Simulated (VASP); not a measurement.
# MnSe (F-43m) in VASP: further runs

The runs below take MnSe through single point, with r2SCAN+U.

All numbers are computed with VASP 6.6.1; they aren't measurements. Logs are shortened: lines on timing, memory, paths and dates and some standing lists are left out, and cuts for length are marked.

**1. The crystal as given**

The structure is cubic, space group F-43m (No. 216). Conventional cell: a = 5.820 Å, b = 5.820 Å, c = 5.820 Å, α = 90.00°, β = 90.00°, γ = 90.00°. Around Mn (site symmetry -43m) lie 4 Se at 2.52 Å. Around Se (site symmetry -43m) lie 4 Mn at 2.52 Å.

**2. Single point, r2SCAN+U, collinear spin, typed start**

The input, POSCAR:

```
MnSe
1.0
    0.0000000000      2.9099991700      2.9099991700
    2.9099991700      0.0000000000      2.9099991700
    2.9099991700      2.9099991700      0.0000000000
Mn Se
1 1
Direct
    0.0000000000      0.0000000000      0.0000000000
    0.7500000000      0.7500000000      0.7500000000
```

The input, INCAR.step1:

```
SYSTEM = MnSe
PREC = Accurate
ENCUT = 520
ISMEAR = 0
SIGMA = 0.05
LREAL = .FALSE.
LASPH = .TRUE.
NELM = 150
ISPIN = 2
MAGMOM = 5 0
LMAXMIX = 4
LDAU = .TRUE.
LDAUTYPE = 2
LDAUL = 2 -1
LDAUU = 4 0
LDAUJ = 0 0
NBANDS = 20
GGA = PE
ALGO = Normal
EDIFF = 1E-4
LWAVE = .TRUE.
LCHARG = .FALSE.
```

The input, INCAR.step2:

```
SYSTEM = MnSe
PREC = Accurate
ENCUT = 520
EDIFF = 1E-7
ISMEAR = 0
SIGMA = 0.05
LREAL = .FALSE.
LASPH = .TRUE.
NELM = 150
ALGO = Normal
ISIF = 2
LWAVE = .FALSE.
LCHARG = .FALSE.
ISPIN = 2
MAGMOM = 5 0
LORBIT = 11
LMAXMIX = 4
LDAU = .TRUE.
LDAUTYPE = 2
LDAUL = 2 -1
LDAUU = 4 0
LDAUJ = 0 0
LDAUPRINT = 1
METAGGA = R2SCAN
LMIXTAU = .TRUE.
NBANDS = 20
ISTART = 1
```

The input, KPOINTS:

```
regular mesh
0
G
  6 6 6
  0 0 0
```

Potentials or basis: VASP PAW PBE potentials, release 64 (Mn_pv, Se).

Launch:

```bash
cat potpaw_PBE.64/Mn_pv/POTCAR potpaw_PBE.64/Se/POTCAR > POTCAR
cp INCAR.step1 INCAR
mpirun -np 1 vasp_std > vasp.out
cp INCAR.step2 INCAR
mpirun -np 1 vasp_std > vasp.out
```

OUTCAR:

```text
SYSTEM = MnSe
   PREC = Accurate
   ENCUT = 520
   EDIFF = 1E-7
   ISMEAR = 0
   LREAL = .FALSE.
   LASPH = .TRUE.
   NELM = 150
   ISIF = 2
   ISPIN = 2
   LORBIT = 11
   METAGGA = R2SCAN
   ISTART = 1

 ion  position               nearest neighbor table
   1  0.000  0.000  0.000-   2 2.52   2 2.52   2 2.52   2 2.52
   2  0.750  0.750  0.750-   1 2.52   1 2.52   1 2.52   1 2.52

  LATTYP: Found a face centered cubic cell.
 ALAT       =     5.8199983400

  Lattice vectors:

 A1 = (   0.0000000000,   2.9099991700,   2.9099991700)
 A2 = (   2.9099991700,   0.0000000000,   2.9099991700)
 A3 = (   2.9099991700,   2.9099991700,   0.0000000000)

Analysis of symmetry for initial positions (statically):
=====================================================================
 Subroutine PRICEL returns:
 Original cell was already a primitive cell.

 Routine SETGRP: Setting up the symmetry group for a
 face centered cubic supercell.

 Subroutine GETGRP returns: Found 24 space group operations
 (whereof 24 operations were pure point group operations)
 out of a pool of 48 trial point group operations.

The static configuration has the point symmetry T_d .

Analysis of symmetry for dynamics (positions and initial velocities):
=====================================================================
 Subroutine PRICEL returns:
 Original cell was already a primitive cell.

 Routine SETGRP: Setting up the symmetry group for a
 face centered cubic supercell.

 Subroutine GETGRP returns: Found 24 space group operations
 (whereof 24 operations were pure point group operations)
 out of a pool of 48 trial point group operations.

The dynamic configuration has the point symmetry T_d .

Analysis of structural, dynamic, and magnetic symmetry:
=====================================================================
 Subroutine PRICEL returns:
 Original cell was already a primitive cell.

 Routine SETGRP: Setting up the symmetry group for a
 face centered cubic supercell.

 Subroutine GETGRP returns: Found 24 space group operations
 (whereof 24 operations were pure point group operations)
 out of a pool of 48 trial point group operations.

The overall configuration has the point symmetry T_d .

[... 159 lines left out ...]
  o =  0.9377  v =  0.0000 -0.0000  0.9280  0.0000  0.3725  0.0000  0.0000  0.0000  0.0000  0.0000      0.0000  0.0000  0.0000  0.0000  0.0000  0.0000  0.0000  0.0000  0.0000  0.0000
  o =  0.9377  v =  0.0000 -0.0000  0.3725 -0.0000 -0.9280  0.0000  0.0000  0.0000  0.0000  0.0000      0.0000  0.0000  0.0000  0.0000  0.0000  0.0000  0.0000  0.0000  0.0000  0.0000
  o =  0.9441  v =  0.0000  0.2198  0.0000 -0.9756  0.0000  0.0000  0.0000  0.0000  0.0000  0.0000      0.0000  0.0000  0.0000  0.0000  0.0000  0.0000  0.0000  0.0000  0.0000  0.0000
  o =  0.9441  v =  0.0000  0.9756  0.0000  0.2198 -0.0000  0.0000  0.0000  0.0000  0.0000  0.0000      0.0000  0.0000  0.0000  0.0000  0.0000  0.0000  0.0000  0.0000  0.0000  0.0000
  o =  0.9441  v =  1.0000  0.0000  0.0000  0.0000  0.0000  0.0000  0.0000  0.0000  0.0000  0.0000      0.0000  0.0000  0.0000  0.0000  0.0000  0.0000  0.0000  0.0000  0.0000  0.0000

 number of electron      19.0000012 magnetization       5.0000005

 Free energy of the ion-electron system (eV)
  ---------------------------------------------------
  ext. energy  EPLUGINS =         0.00000000
  ---------------------------------------------------
  free energy    TOTEN  =       -29.83071364 eV

  energy without entropy =      -29.83071364  energy(sigma->0) =      -29.83071364

 E-fermi :   3.5903     XC(G=0):  -9.6243

 val. band max:        3.3331626172   @ k =   0.0000   0.0000   0.0000
 cond. band min:       4.7508462671   @ k =   0.0000   0.0000   0.0000
 fundamental gap:      1.4176836499
 Fermi energy:         3.5903255733

 spin component 1

 k-point     1 :       0.0000    0.0000    0.0000
  band No.  band energies     occupation
      1     -49.6798      1.00000
      2     -49.6798      1.00000
      3     -49.6797      1.00000
      4     -10.6352      1.00000
      5      -2.7320      1.00000
      6      -2.7320      1.00000
[... 344 lines left out ...]
      6      -2.2055      1.00000
[... 12 lines left out ...]
     19      17.2118      0.00000
     20      17.3325      0.00000
 Fermi energy:         3.5903255733

 spin component 2

 k-point     1 :       0.0000    0.0000    0.0000
  band No.  band energies     occupation
      1     -43.2785      1.00000
      2     -43.2785      1.00000
      3     -43.2784      1.00000
      4     -10.4789      1.00000
      5       1.0997      1.00000
      6       1.0997      1.00000
[... 357 lines left out ...]
     19      17.9419      0.00000
     20      18.3455      0.00000

------------------------ aborting loop because EDIFF is reached ----------------------------------------

  FORCE on cell =-STRESS in cart. coord.  units (eV):
  Direction    XX          YY          ZZ          XY          YZ          ZX
  --------------------------------------------------------------------------------------
  -------------------------------------------------------------------------------------
  Total        1.8565168      1.8565168      1.8565168     -0.0000000      0.0000000     -0.0000000
  in kB       60.3532803     60.3532803     60.3532803     -0.0000000      0.0000000     -0.0000000
  external PRESSURE =      60.3532803 kB  Pullay stress =       0.0000000 kB

 VOLUME and BASIS-vectors are now :
 -----------------------------------------------------------------------------
  energy-cutoff  :      520.00
  volume of cell :       49.28
      direct lattice vectors                 reciprocal lattice vectors
     0.000000000  2.909999170  2.909999170    -0.171821355  0.171821355  0.171821355
     2.909999170  0.000000000  2.909999170     0.171821355 -0.171821355  0.171821355
     2.909999170  2.909999170  0.000000000     0.171821355  0.171821355 -0.171821355

 POSITION                                       TOTAL-FORCE (eV/Angst)
 -----------------------------------------------------------------------------------
      0.00000      0.00000      0.00000         0.000000      0.000000     -0.000000
      4.36500      4.36500      4.36500        -0.000000     -0.000000      0.000000
 -----------------------------------------------------------------------------------
    total drift:                               -0.000016     -0.000016     -0.000016

  FREE ENERGIE OF THE ION-ELECTRON SYSTEM (eV)
  ---------------------------------------------------
  free  energy   TOTEN  =       -29.8307136408 eV

  energy  without entropy=      -29.8307136408  energy(sigma->0) =      -29.83071364

 total charge

# of ion       s       p       d       tot
------------------------------------------
    1        0.281   6.210   4.864  11.354
    2        1.425   2.575   0.023   4.023
--------------------------------------------------
tot          1.706   8.785   4.887  15.378

 magnetization (x)

# of ion       s       p       d       tot
------------------------------------------
    1        0.052   0.060   4.526   4.638
    2        0.007  -0.011   0.015   0.012
--------------------------------------------------
tot          0.060   0.050   4.541   4.650
```

Run time: 4.8 min. Hardware: 1 thread of AMD EPYC, shared host; peak memory 0.19 GiB.

What came out:

| Item | Value |
| --- | --- |
| Free energy | -29.8307 eV |
| Pressure | 6.0 GPa |
| Band gap on the k mesh | 1.42 eV, direct |
| Net moment | 5.00 μB per cell |
| Site moments | Mn +4.64; Se +0.01 μB |
| Valence electrons inside the program's atomic spheres | Mn 11.35; Se 4.02 |

Eigenvalues of the final occupation matrices:
```csv
site,spin,trace,eigenvalues
site 1 d,1,4.71,0.94 0.94 0.94 0.94 0.94
site 1 d,2,0.17,0.01 0.01 0.05 0.05 0.05
```

Caveat: the PAW data sets were made with another functional, which shifts forces and pressure a little; a cell with one magnetic atom can't hold antiferromagnetic order, which such compounds often take.

**3. Single point, r2SCAN+U, collinear spin, twin_end start**

POSCAR is that of step 2.

The input, INCAR.step1:

```
  PREC = Accurate
  ENCUT = 520
  ISMEAR = 0
  SIGMA = 0.05
  LREAL = False
  LASPH = True
  NELM = 150
  ISPIN = 2
  MAGMOM = 4.94 0.01
  NUPDOWN = 5.0
  LMAXMIX = 4
  LDAU = True
  LDAUTYPE = 2
  LDAUL = 2 -1
  LDAUU = 4 0
  LDAUJ = 0 0
  NBANDS = 20
  GGA = PE
  ALGO = Normal
  EDIFF = 1E-4
  LWAVE = True
  LCHARG = False
```

The input, INCAR.step2:

```
  PREC = Accurate
  ENCUT = 520
  EDIFF = 1E-7
  ISMEAR = 0
  SIGMA = 0.05
  LREAL = False
  LASPH = True
  NELM = 150
  ALGO = Normal
  ISIF = 2
  LWAVE = False
  LCHARG = False
  ISPIN = 2
  MAGMOM = 4.94 0.01
  LORBIT = 11
  NUPDOWN = 5.0
  LMAXMIX = 4
  LDAU = True
  LDAUTYPE = 2
  LDAUL = 2 -1
  LDAUU = 4 0
  LDAUJ = 0 0
  LDAUPRINT = 1
  METAGGA = R2SCAN
  LMIXTAU = True
  NBANDS = 20
  ISTART = 1
```

The input, KPOINTS:

```
regular mesh
0
Gamma
  6 6 6
```

Potentials or basis: VASP PAW PBE potentials, release 64 (Mn_pv, Se).

Launch:

```bash
cat potpaw_PBE.64/Mn_pv/POTCAR potpaw_PBE.64/Se/POTCAR > POTCAR
cp INCAR.step1 INCAR
mpirun -np 1 vasp_std > vasp.out
cp INCAR.step2 INCAR
mpirun -np 1 vasp_std > vasp.out
```

OUTCAR:

```text
PREC = Accurate
   ENCUT = 520
   EDIFF = 1E-7
   ISMEAR = 0
   LREAL = False
   LASPH = True
   NELM = 150
   ISIF = 2
   ISPIN = 2
   LORBIT = 11
   NUPDOWN = 5.0
   METAGGA = R2SCAN
   ISTART = 1

 ion  position               nearest neighbor table
   1  0.000  0.000  0.000-   2 2.52   2 2.52   2 2.52   2 2.52
   2  0.750  0.750  0.750-   1 2.52   1 2.52   1 2.52   1 2.52

  LATTYP: Found a face centered cubic cell.
 ALAT       =     5.8199983400

  Lattice vectors:

 A1 = (   0.0000000000,   2.9099991700,   2.9099991700)
 A2 = (   2.9099991700,   0.0000000000,   2.9099991700)
 A3 = (   2.9099991700,   2.9099991700,   0.0000000000)

Analysis of symmetry for initial positions (statically):
=====================================================================
 Subroutine PRICEL returns:
 Original cell was already a primitive cell.

 Routine SETGRP: Setting up the symmetry group for a
 face centered cubic supercell.

 Subroutine GETGRP returns: Found 24 space group operations
[... 594 lines left out ...]
      4     -10.4789      1.00000
      5       1.0997      1.00000
      6       1.0997      1.00000
[... 357 lines left out ...]
     19      17.9419      0.00000
     20      18.3455      0.00000

------------------------ aborting loop because EDIFF is reached ----------------------------------------

  FORCE on cell =-STRESS in cart. coord.  units (eV):
  Direction    XX          YY          ZZ          XY          YZ          ZX
  --------------------------------------------------------------------------------------
  -------------------------------------------------------------------------------------
  Total        1.8565172      1.8565172      1.8565172      0.0000000      0.0000000     -0.0000000
  in kB       60.3532934     60.3532934     60.3532934      0.0000000      0.0000000     -0.0000000
  external PRESSURE =      60.3532934 kB  Pullay stress =       0.0000000 kB

 VOLUME and BASIS-vectors are now :
 -----------------------------------------------------------------------------
  energy-cutoff  :      520.00
  volume of cell :       49.28
      direct lattice vectors                 reciprocal lattice vectors
     0.000000000  2.909999170  2.909999170    -0.171821355  0.171821355  0.171821355
     2.909999170  0.000000000  2.909999170     0.171821355 -0.171821355  0.171821355
     2.909999170  2.909999170  0.000000000     0.171821355  0.171821355 -0.171821355

 POSITION                                       TOTAL-FORCE (eV/Angst)
 -----------------------------------------------------------------------------------
      0.00000      0.00000      0.00000        -0.000000     -0.000000     -0.000000
      4.36500      4.36500      4.36500         0.000000      0.000000      0.000000
 -----------------------------------------------------------------------------------
    total drift:                               -0.000016     -0.000016     -0.000016

  FREE ENERGIE OF THE ION-ELECTRON SYSTEM (eV)
  ---------------------------------------------------
  free  energy   TOTEN  =       -29.8307136407 eV

  energy  without entropy=      -29.8307136407  energy(sigma->0) =      -29.83071364

 total charge

# of ion       s       p       d       tot
------------------------------------------
    1        0.281   6.210   4.864  11.354
    2        1.425   2.575   0.023   4.023
--------------------------------------------------
tot          1.706   8.785   4.887  15.378

 magnetization (x)

# of ion       s       p       d       tot
------------------------------------------
    1        0.052   0.060   4.526   4.638
    2        0.007  -0.011   0.015   0.012
--------------------------------------------------
tot          0.060   0.050   4.541   4.650
```

OUTCAR.step1:

```text
PREC = Accurate
   ENCUT = 520
   ISMEAR = 0
   LREAL = False
   LASPH = True
[... 973 lines left out ...]
      0.00000      0.00000      0.00000        -0.000000     -0.000000     -0.000000
      4.36500      4.36500      4.36500         0.000000      0.000000      0.000000
 -----------------------------------------------------------------------------------
    total drift:                               -0.000001     -0.000001     -0.000001

  FREE ENERGIE OF THE ION-ELECTRON SYSTEM (eV)
  ---------------------------------------------------
  free  energy   TOTEN  =       -11.9887436758 eV

  energy  without entropy=      -11.9887436758  energy(sigma->0) =      -11.98874368
```

Run time: 4.4 min. Hardware: 1 thread of AMD EPYC, shared host; peak memory 0.19 GiB.

What came out:

```yaml
Free_energy: -29.8307 eV
Pressure: 6.0 GPa
Net_moment: 5.00 μB per cell
Site_moments: Mn +4.64; Se +0.01 μB
Valence_electrons_inside_the_program's_atomic_spheres: Mn 11.35; Se 4.02
```

Eigenvalues of the final occupation matrices:
```tsv
site	spin	trace	eigenvalues
site 1 d	1	4.71	0.94 0.94 0.94 0.94 0.94
site 1 d	2	0.17	0.01 0.01 0.05 0.05 0.05
```

Caveat: the PAW data sets were made with another functional, which shifts forces and pressure a little; the total moment is fixed, so each spin has its own Fermi level; a cell with one magnetic atom can't hold antiferromagnetic order, which such compounds often take.

**4. Single point, r2SCAN+U, collinear spin, typed start**

POSCAR is that of step 3.

The input, INCAR.step1:

```
SYSTEM = MnSe
ALGO = Normal
EDIFF = 1E-4
ENCUT = 520
GGA = PE
ISMEAR = 0
ISPIN = 2
LASPH = .True.
LCHARG = .False.
LDAU = .True.
LDAUJ = 0 0
LDAUL = 2 -1
LDAUTYPE = 2
LDAUU = 4 0
LMAXMIX = 4
LREAL = .False.
LWAVE = .True.
MAGMOM = 5 0
NBANDS = 20
NELM = 150
PREC = Accurate
SIGMA = 0.05
```

The input, INCAR.step2:

```
SYSTEM = MnSe
ALGO = Normal
EDIFF = 1E-6
ENCUT = 520
ISIF = 2
ISMEAR = 0
ISPIN = 2
ISTART = 1
LASPH = .True.
LCHARG = .False.
LDAU = .True.
LDAUJ = 0 0
LDAUL = 2 -1
LDAUPRINT = 1
LDAUTYPE = 2
LDAUU = 4 0
LMAXMIX = 4
LMIXTAU = .True.
LORBIT = 11
LREAL = .False.
LWAVE = .False.
MAGMOM = 5 0
METAGGA = R2SCAN
NBANDS = 20
NELM = 150
PREC = Accurate
SIGMA = 0.05
```

The input, KPOINTS:

```
k-points
0
Gamma
  6 6 6
  0 0 0
```

Launch:

```bash
cat potpaw_PBE.64/Mn_pv/POTCAR potpaw_PBE.64/Se/POTCAR > POTCAR
cp INCAR.step1 INCAR
mpirun -np 1 vasp_std > vasp.out
cp INCAR.step2 INCAR
mpirun -np 1 vasp_std > vasp.out
```

Wall time 3.9 min (1 thread of AMD EPYC, shared host); peak memory 0.19 GiB.

Results (log left out):

```
Free energy                                           : -29.8307 eV
Pressure                                              : 6.0 GPa
Band gap on the k mesh                                : 1.42 eV, direct
Net moment                                            : 5.00 μB per cell
Site moments                                          : Mn +4.64; Se +0.01 μB
Valence electrons inside the program's atomic spheres : Mn 11.35; Se 4.02
```

Levels at points of the mesh, in eV from the valence-band top:
Spin up:
```
           k point  band 8  band 9  band 10  band 11  band 12  band 13  band 14  band 15  band 16  band 17
(0.00, 0.00, 0.00)   -5.18   -5.18     0.00     0.00     0.00     1.42     6.20     6.20     6.20    11.16
(0.50, 0.00, 0.00)   -5.13   -5.13    -4.88    -0.97    -0.97     3.18     6.50     6.50     7.62    11.06
(0.50, 0.50, 0.00)   -5.06   -5.00    -3.98    -2.46    -2.46     2.78     4.31    10.27    11.36    11.36
```
Spin down:
```csv
k point,band 5,band 6,band 7,band 8,band 9,band 10
"(0.00, 0.00, 0.00)",-2.23,-2.23,-2.23,2.59,3.65,3.65
"(0.50, 0.00, 0.00)",-4.77,-2.31,-2.31,3.23,3.73,3.73
"(0.50, 0.50, 0.00)",-4.57,-2.73,-2.73,1.64,3.01,4.05
```

Eigenvalues of the final occupation matrices:
```csv
site,spin,trace,eigenvalues
site 1 d,1,4.71,0.94 0.94 0.94 0.94 0.94
site 1 d,2,0.17,0.01 0.01 0.05 0.05 0.05
```

Caveat: the PAW data sets were made with another functional, which shifts forces and pressure a little; a cell with one magnetic atom can't hold antiferromagnetic order, which such compounds often take. A k mesh can miss the band edges.
